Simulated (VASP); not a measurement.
# FeAs (Westerveldite): cell size against the level of theory

Aim: relax FeAs (Westerveldite) at several levels and hold each cell against experiment. The levels: LDA, PBEsol, r2SCAN, r2SCAN + rVV10, optB88-vdW and optB86b-vdW. The start is a cell from a database of measured crystal structures.

Method: LDA, spin-polarised from a ferromagnetic start; plane waves and PAW (Fe, As), in the first sound run; inputs show where later runs differ, in VASP 6.6.1.

**What experiment says.**

“Properties of Binary Transition-Metal Arsenides (TAs)” (2012, arxiv:1205.3947) reports for FeAs, orthorhombic MnP-type, by powder XRD, Rietveld (sintered polycrystal, 300 K): lattice constant a (a (Pnma)) 5.43927 ± 4e-05 Å [room-temperature cell, above the antiferromagnetic transition]; lattice constant b (b (Pnma)) 3.37252 ± 2e-05 Å [room-temperature cell, above the antiferromagnetic transition]; lattice constant c (c (Pnma)) 6.02573 ± 4e-05 Å [room-temperature cell, above the antiferromagnetic transition].

The database entry behind the starting cell differs from later determinations by our own check (old inner coordinates), so it need not match the best structure at ambient conditions.

## Step 1: The starting structure

Before any relaxation, the start is as follows. Symmetry: Pnma, No. 62, orthorhombic system. The conventional cell has a = 5.439 Å, b = 3.373 Å, c = 6.028 Å, α = 90.00°, β = 90.00°, γ = 90.00°. Fe has 6 As at 2.34 to 2.57 Å nearest. Nearest to As lie 6 Fe at 2.34 to 2.57 Å. Farther neighbours are not listed.

## Step 2: Relaxation with LDA

The start need not lie at this functional's minimum. ISIF = 3 frees volume, shape and positions, and EDIFFG sets the threshold on forces and stress at which the search stops. LDA, the lowest rung, knows the local density alone.

Input file INCAR:

```
SYSTEM = FeAs
PREC = Accurate
ENCUT = 520
EDIFF = 1E-06
NELM = 100
ISMEAR = -1
SIGMA = 0.05
LREAL = .FALSE.
ALGO = Normal
GGA = CA
NBANDS = 45
ISPIN = 2
MAGMOM = 3 3 3 3 0 0 0 0
LASPH = .TRUE.
LMAXMIX = 4
LORBIT = 11
LWAVE = .FALSE.
LCHARG = .FALSE.
KPAR = 8
IBRION = 2
NSW = 60
ISIF = 3
EDIFFG = -0.01
```

Input file POSCAR:

```
FeAs
1.0
    5.4390000000      0.0000000000      0.0000000000
    0.0000000000      3.3730000000      0.0000000000
    0.0000000000      0.0000000000      6.0280000000
Fe As
4 4
Direct
    0.9900000000      0.7500000000      0.1900000000
    0.0100000000      0.2500000000      0.8100000000
    0.5100000000      0.2500000000      0.6900000000
    0.4900000000      0.7500000000      0.3100000000
    0.8000000000      0.7500000000      0.5800000000
    0.2000000000      0.2500000000      0.4200000000
    0.7000000000      0.2500000000      0.0800000000
    0.3000000000      0.7500000000      0.9200000000
```

Input file KPOINTS:

```
Automatic mesh
0
Gamma
4 6 3
0 0 0
```

The projector-augmented-wave data sets are Fe and As (PBE family, release 64).

On the command line:

```
$ mpirun -np 8 vasp_std
```

Output:

```text
[banner, memory and clock lines left out]
running    8 mpi-ranks, on    1 nodes
 distrk:  each k-point on    1 cores,    8 groups
 distr:  one band on    1 cores,    1 groups

 POSCAR found type information on POSCAR FeAs
 POSCAR found :  2 types and       8 ions
|                                                                             |
|           W    W    AA    RRRRR   N    N  II  N    N   GGGG   !!!           |
|           W    W   A  A   R    R  NN   N  II  NN   N  G    G  !!!           |
|           W    W  A    A  R    R  N N  N  II  N N  N  G       !!!           |
|           W WW W  AAAAAA  RRRRR   N  N N  II  N  N N  G  GGG   !            |
|           WW  WW  A    A  R   R   N   NN  II  N   NN  G    G                |
|           W    W  A    A  R    R  N    N  II  N    N   GGGG   !!!           |
|                                                                             |
|     For optimal performance we recommend to set                             |
|       NCORE = 2 up to number-of-cores-per-socket                            |
|     NCORE specifies how many cores store one orbital (NPAR=cpu/NCORE).      |
|     This setting can greatly improve the performance of VASP for DFT.       |
|     The default, NCORE=1 might be grossly inefficient on modern             |
|     multi-core architectures or massively parallel machines. Do your        |
|     Unfortunately you need to use the default for GW and RPA                |
|     calculations (for HF NCORE is supported but not extensively tested      |
|     yet).                                                                   |
|                                                                             |

|                                                                             |
|               ----> ADVICE to this user running VASP <----                  |
|                                                                             |
|     You enforced a specific xc type in the INCAR file but a different       |
|     [... a line on the potential file left out ...]
|     I HOPE YOU KNOW WHAT YOU ARE DOING!                                     |
|                                                                             |

 LDA part: xc-table for (Slater(with rela. corr.)+CA(PZ))
 , standard interpolation
 POSCAR, INCAR and KPOINTS ok, starting setup
 FFT: planning ... GRIDC
 FFT: planning ... GRID_SOFT
 FFT: planning ... GRID
 WAVECAR not read
 entering main loop
       N       E                     dE             d eps       ncg     rms          rms(c)
DAV:   1     0.397238642177E+03    0.39724E+03   -0.20999E+04  4320   0.125E+03
DAV:   2    -0.273475483552E+02   -0.42459E+03   -0.39605E+03  4340   0.306E+02
DAV:   3    -0.643517857584E+02   -0.37004E+02   -0.33767E+02  4999   0.104E+02
DAV:   4    -0.657821277399E+02   -0.14303E+01   -0.14101E+01  5313   0.198E+01
DAV:   5    -0.658114185308E+02   -0.29291E-01   -0.29259E-01  5124   0.252E+00    0.276E+01
DAV:   6    -0.732083148942E+02   -0.73969E+01   -0.60607E+01  5468   0.999E+01    0.355E+01
DAV:   7    -0.607817127855E+02    0.12427E+02   -0.32993E+01  5006   0.771E+01    0.665E+00
DAV:   8    -0.610681613406E+02   -0.28645E+00   -0.28609E+00  4943   0.689E+00    0.391E+00
DAV:   9    -0.610510890293E+02    0.17072E-01   -0.16613E-01  5841   0.428E+00    0.157E+00
DAV:  10    -0.610518569895E+02   -0.76796E-03   -0.19500E-02  6555   0.111E+00    0.837E-01
DAV:  11    -0.610504743521E+02    0.13826E-02   -0.50375E-03  6103   0.676E-01    0.232E-01
DAV:  12    -0.610504967797E+02   -0.22428E-04   -0.91672E-04  5691   0.261E-01    0.141E-01
DAV:  13    -0.610504571973E+02    0.39582E-04   -0.88343E-05  6000   0.858E-02    0.563E-02
DAV:  14    -0.610504441954E+02    0.13002E-04   -0.15467E-05  5817   0.421E-02    0.215E-02
DAV:  15    -0.610504441108E+02    0.84610E-07   -0.44758E-06  4555   0.202E-02
   1 F= -.61050444E+02 E0= -.61010283E+02  d E =-.610504E+02  mag=     2.2427
 curvature:   0.00 expect dE= 0.000E+00 dE for cont linesearch  0.000E+00
 trial: gam= 0.00000 g(F)=  0.911E-01 g(S)=  0.201E+01 ort = 0.000E+00 (trialstep = 0.100E+01)
 search vector abs. value=  0.210E+01
 bond charge predicted
       N       E                     dE             d eps       ncg     rms          rms(c)
DAV:   1    -0.749526729932E+02   -0.13902E+02   -0.23434E+02  4990   0.151E+02    0.394E+01
DAV:   2    -0.749411553047E+02    0.11518E-01   -0.84998E+01  5282   0.128E+02    0.293E+01
DAV:   3    -0.619837840680E+02    0.12957E+02   -0.48391E+01  4959   0.973E+01    0.102E+01
DAV:   4    -0.610730653977E+02    0.91072E+00   -0.54540E+00  6391   0.159E+01    0.440E+00
DAV:   5    -0.609177140255E+02    0.15535E+00   -0.17744E-01  6379   0.497E+00    0.217E+00
DAV:   6    -0.608871654471E+02    0.30549E-01   -0.29184E-02  5904   0.116E+00    0.598E-01
DAV:   7    -0.608835803897E+02    0.35851E-02   -0.61500E-03  5189   0.389E-01    0.329E-01
DAV:   8    -0.608829465536E+02    0.63384E-03   -0.13426E-03  6652   0.254E-01    0.147E-01
DAV:   9    -0.608830481334E+02   -0.10158E-03   -0.32314E-04  6657   0.132E-01    0.113E-01
DAV:  10    -0.608829548930E+02    0.93240E-04   -0.72521E-05  6410   0.671E-02    0.490E-02
DAV:  11    -0.608829284267E+02    0.26466E-04   -0.53252E-05  6615   0.507E-02    0.121E-02
DAV:  12    -0.608829290662E+02   -0.63950E-06   -0.54517E-06  4936   0.177E-02
   2 F= -.60882929E+02 E0= -.60849315E+02  d E =0.167515E+00  mag=     0.6232
[... from here on, the cycles between the ionic steps are left out ...]
   3 F= -.61616559E+02 E0= -.61581245E+02  d E =-.566115E+00  mag=     1.2440
   4 F= -.61616836E+02 E0= -.61581572E+02  d E =-.566392E+00  mag=     1.2318
   5 F= -.61695310E+02 E0= -.61660115E+02  d E =-.784739E-01  mag=     1.0810
   6 F= -.61698188E+02 E0= -.61663058E+02  d E =-.813519E-01  mag=     1.0470
   7 F= -.61706579E+02 E0= -.61671238E+02  d E =-.839111E-02  mag=     1.0895
   8 F= -.61706880E+02 E0= -.61671569E+02  d E =-.869262E-02  mag=     1.0830
   9 F= -.61713059E+02 E0= -.61678114E+02  d E =-.617868E-02  mag=     1.0586
  10 F= -.61713169E+02 E0= -.61678286E+02  d E =-.628909E-02  mag=     1.0555
  11 F= -.61714146E+02 E0= -.61679327E+02  d E =-.976536E-03  mag=     1.0458
  12 F= -.61714267E+02 E0= -.61679486E+02  d E =-.109717E-02  mag=     1.0396
  13 F= -.61714272E+02 E0= -.61679484E+02  d E =-.110244E-02  mag=     1.0402
  14 F= -.61714326E+02 E0= -.61679500E+02  d E =-.544746E-04  mag=     1.0471
 trial-energy change:   -0.000054  1 .order   -0.000062   -0.000199    0.000075
 step:   0.7190(harm=  0.7563)  dis= 0.00073  next Energy=   -61.714338 (dE=-0.662E-04)
 bond charge predicted
       N       E                     dE             d eps       ncg     rms          rms(c)
DAV:   1    -0.617143906852E+02   -0.64071E-04   -0.18912E-03  5778   0.327E-01    0.696E-02
DAV:   2    -0.617144242540E+02   -0.33569E-04   -0.48463E-04  5296   0.301E-01    0.716E-02
DAV:   3    -0.617143405917E+02    0.83662E-04   -0.16187E-04  5188   0.192E-01    0.154E-02
DAV:   4    -0.617143380086E+02    0.25832E-05   -0.14880E-05  4875   0.205E-02    0.481E-03
DAV:   5    -0.617143377592E+02    0.24937E-06   -0.39359E-07  2293   0.758E-03
  15 F= -.61714338E+02 E0= -.61679525E+02  d E =-.658511E-04  mag=     1.0453
 curvature:  -0.45 expect dE=-0.302E-04 dE for cont linesearch -0.724E-08
 trial: gam= 0.32230 g(F)=  0.262E-04 g(S)=  0.413E-04 ort = 0.193E-05 (trialstep = 0.976E+00)
 search vector abs. value=  0.926E-04
 reached required accuracy - stopping structural energy minimisation
```

Run time: 8 min. Hardware: 8 MPI ranks of AMD EPYC 7R43, shared host; peak memory 2.3 GiB; 63 min of CPU time.

The logs omit lines about the potential files and the build; timing stands in the text.

From OUTCAR (step 2):

```text
ion  position               nearest neighbor table
   1  0.990  0.750  0.190-   8 2.34   7 2.40   7 2.40   6 2.46   6 2.46   5 2.57   4 2.81   4 2.81
                             2 2.85   2 2.85
   2  0.010  0.250  0.810-   7 2.34   8 2.40   8 2.40   5 2.46   5 2.46   6 2.57   3 2.81   3 2.81
                             1 2.85   1 2.85
   3  0.510  0.250  0.690-   6 2.34   5 2.40   5 2.40   8 2.46   8 2.46   7 2.57   2 2.81   2 2.81
                             4 2.85   4 2.85
   4  0.490  0.750  0.310-   5 2.34   6 2.40   6 2.40   7 2.46   7 2.46   8 2.57   1 2.81   1 2.81
                             3 2.85   3 2.85
   5  0.800  0.750  0.580-   4 2.34   3 2.40   3 2.40   2 2.46   2 2.46   1 2.57   6 2.92   6 2.92

  LATTYP: Found a simple orthorhombic cell.
 ALAT       =     3.3730000000
 B/A-ratio  =     1.6125111177
 C/A-ratio  =     1.7871331159

 Subroutine GETGRP returns: Found  8 space group operations
 (whereof  2 operations were pure point group operations)

The static configuration has the point symmetry S_2 .
 The point group associated with its full space group is D_2h.

 Found     24 irreducible k-points:

   k-points           NKPTS =     24   k-points in BZ     NKDIM =     24   number of bands    NBANDS=     45

   dimension x,y,z NGX =    40 NGY =   28 NGZ =   48
   dimension x,y,z NGXF=    80 NGYF=   56 NGZF=   96

   ENCUT  =  520.0 eV  38.22 Ry    6.18 a.u.  10.11  6.27 11.21*2*pi/ulx,y,z

   NELECT =      52.0000    total number of electrons

 k-points in reciprocal lattice and weights: Automatic mesh
   0.00000000  0.00000000  0.00000000       0.014
   0.25000000  0.00000000  0.00000000       0.028
   0.50000000  0.00000000  0.00000000       0.014
   0.00000000  0.16666667  0.00000000       0.028
   0.25000000  0.16666667  0.00000000       0.056
   0.50000000  0.16666667  0.00000000       0.028
   0.00000000  0.33333333  0.00000000       0.028
   0.25000000  0.33333333  0.00000000       0.056
   0.50000000  0.33333333  0.00000000       0.028
[...]
0.25000000  0.50000000  0.33333333       0.056
   0.50000000  0.50000000  0.33333333       0.028

 average (electrostatic) potential at core
       1 -40.6621       2 -40.6621       3 -40.6621       4 -40.6621       5 -46.7277
       6 -46.7277       7 -46.7277       8 -46.7277

 E-fermi :   7.6975

 spin component 1
 k-point     1 :       0.0000    0.0000    0.0000
  band No.  band energies     occupation
    ...
     23       6.8668      1.00000
     24       7.0225      1.00000
     25       7.1275      0.99999
     26       7.3794      0.99828
     27       7.4862      0.98558
     28       8.3035      0.00001
     29       9.1441      0.00000
     30       9.5333      0.00000
     31      10.5967      0.00000
     32      10.9523      0.00000
    ...

 k-point     2 :       0.2500    0.0000    0.0000
  band No.  band energies     occupation
    ...
     22       6.8653      1.00000
     23       6.9974      1.00000
     24       7.1713      0.99997
     25       7.3202      0.99947
     26       7.5071      0.97830
     27       7.9121      0.01350
     28       8.2934      0.00001
     29       9.3759      0.00000
     30      10.0011      0.00000
     31      10.2312      0.00000
    ...

 k-point     3 :       0.5000    0.0000    0.0000
  band No.  band energies     occupation
    ...
     22       6.5260      1.00000
     23       7.2682      0.99981
     24       7.2682      0.99981
     25       7.2938      0.99969
     26       7.2938      0.99969
     27       8.5380      0.00000
     28       8.5380      0.00000
     29       9.4694      0.00000
     30       9.4694      0.00000
     31      10.3987      0.00000
    ...

 k-point     4 :       0.0000    0.1667    0.0000
  band No.  band energies     occupation
    ...
     23       7.1162      0.99999
     24       7.1441      0.99998
     25       7.3013      0.99964
     26       7.4078      0.99696
     27       7.4879      0.98511
     28       8.3522      0.00000
     29       9.2808      0.00000
     30       9.4681      0.00000
     31       9.5181      0.00000
     32       9.7403      0.00000
    ...

 k-point     5 :       0.2500    0.1667    0.0000
  band No.  band energies     occupation
    ...
     23       6.9339      1.00000
     24       7.2253      0.99992
     25       7.5013      0.98061
     26       7.5052      0.97906
     27       7.6285      0.79895
     28       8.3458      0.00000
     29       9.2123      0.00000
     30       9.6519      0.00000
     31      10.0131      0.00000
     32      10.2418      0.00000
    ...

 k-point     6 :       0.5000    0.1667    0.0000
  band No.  band energies     occupation
    ...
     22       6.6247      1.00000
     23       7.2337      0.99991
     24       7.2337      0.99991
     25       7.4526      0.99259
     26       7.4526      0.99259
     27       8.2287      0.00002
     28       8.2287      0.00002
     29       9.0159      0.00000
     30       9.0159      0.00000
     31      10.3742      0.00000
    ...

  Total       -0.0384413     -0.0393004     -0.0618000      0.0000000      0.0000000      0.0000000
  in kB       -0.6107905     -0.6244406     -0.9819355      0.0000000      0.0000000      0.0000000
  external PRESSURE =      -0.7390555 kB  Pullay stress =       0.0000000 kB

  energy-cutoff  :      520.00
  volume of cell :      100.84
      direct lattice vectors                 reciprocal lattice vectors
     5.224542156 -0.000000000  0.000000000     0.191404332  0.000000000  0.000000000
    -0.000000000  3.300208794  0.000000000     0.000000000  0.303011131  0.000000000
     0.000000000  0.000000000  5.848259502     0.000000000  0.000000000  0.170991044

 POSITION                                       TOTAL-FORCE (eV/Angst)
 -----------------------------------------------------------------------------------
      5.21029      2.47516      1.17862         0.006676     -0.000000     -0.004884
      0.01425      0.82505      4.66964        -0.006676      0.000000      0.004884
      2.62652      0.82505      4.10275        -0.006676      0.000000     -0.004884
      2.59802      2.47516      1.74551         0.006676     -0.000000      0.004884
      4.18394      2.47516      3.38583        -0.006846      0.000000     -0.004542
      1.04060      0.82505      2.46243         0.006846     -0.000000      0.004542
      3.65287      0.82505      0.46170         0.006846     -0.000000     -0.004542
      1.57167      2.47516      5.38656        -0.006846      0.000000      0.004542
 -----------------------------------------------------------------------------------
    total drift:                               -0.000000      0.000000      0.000000

  FREE ENERGIE OF THE ION-ELECTRON SYSTEM (eV)
  ---------------------------------------------------
  free  energy   TOTEN  =       -61.7143377592 eV

  energy  without entropy=      -61.6447128208  energy(sigma->0) =      -61.67952529

 reached required accuracy - stopping structural energy minimisation

 total charge
# of ion       s       p       d       tot
------------------------------------------
    1        0.424   0.582   6.627   7.633
    2        0.424   0.582   6.627   7.633
    3        0.424   0.582   6.627   7.633
    4        0.424   0.582   6.627   7.633
    5        1.211   1.561   0.127   2.899
    6        1.211   1.561   0.127   2.899
    7        1.211   1.561   0.127   2.899
    8        1.211   1.561   0.127   2.899
--------------------------------------------------
tot          6.538   8.573  27.017  42.128

 magnetization (x)
# of ion       s       p       d       tot
------------------------------------------
    1        0.001   0.001   0.275   0.277
    2        0.001   0.001   0.275   0.277
    3        0.001   0.001   0.275   0.277
    4        0.001   0.001   0.275   0.277
    5       -0.001  -0.012  -0.001  -0.013
    6       -0.001  -0.012  -0.001  -0.013
    7       -0.001  -0.012  -0.001  -0.013
    8       -0.001  -0.012  -0.001  -0.013
--------------------------------------------------
tot          0.000  -0.041   1.096   1.056

[... 6 further parts left out ...]
```

CONTCAR:

```
FeAs
   1.00000000000000
     5.2245421555076881   -0.0000000000000000    0.0000000000000000
    -0.0000000000000000    3.3002087936247597    0.0000000000000000
     0.0000000000000000    0.0000000000000000    5.8482595024526871
  Fe              As
     4     4
Direct
     0.9972726307013520    0.7500000000000000    0.2015335239223718
     0.0027273692986480    0.2500000000000000    0.7984664760776281
     0.5027273692986480    0.2500000000000000    0.7015335239223719
     0.4972726307013520    0.7500000000000000    0.2984664760776281
     0.8008246615608006    0.7500000000000000    0.5789459068984297
     0.1991753384391996    0.2500000000000000    0.4210540931015704
     0.6991753384391994    0.2500000000000000    0.0789459068984297
     0.3008246615608003    0.7500000000000000    0.9210540931015703
```

The magnetic state follows from one typed start and may not be the lowest. Experiment finds antiferromagnetic order in this phase (below 69.6 K, arxiv:1012.5311), so this ferromagnetic run describes another state. The k-mesh is coarse for a metal. The PAW data sets were made with PBE, though LDA sets exist; this is a small mismatch. After so large a change of volume the plane waves of the start cell no longer fit, so the final stress carries a basis-set error. The run keeps the 8 symmetry operations of its start, so it cannot find a distortion of lower symmetry.

[end of part 1 of 4]

[Lines on the potential files, build, host, timing and source positions are cut from VASP's logs without a mark.]

[Logs are printed without paths, hosts, clocks, repeated set-up lines and the standing remarks that a program may print on its own settings, such as how far it seeks lower states.]

[Hosts, paths, dates, database ids (printed as entryN), source tags and the programs' standing remarks are cut or masked in the printed files.]

[A measured line is paired with the nearest computed mode of its activity, which favours agreement.]

[In band tables of VASP the shares of atoms and orbitals are scaled to a sum of 1 inside the atoms' spheres.]
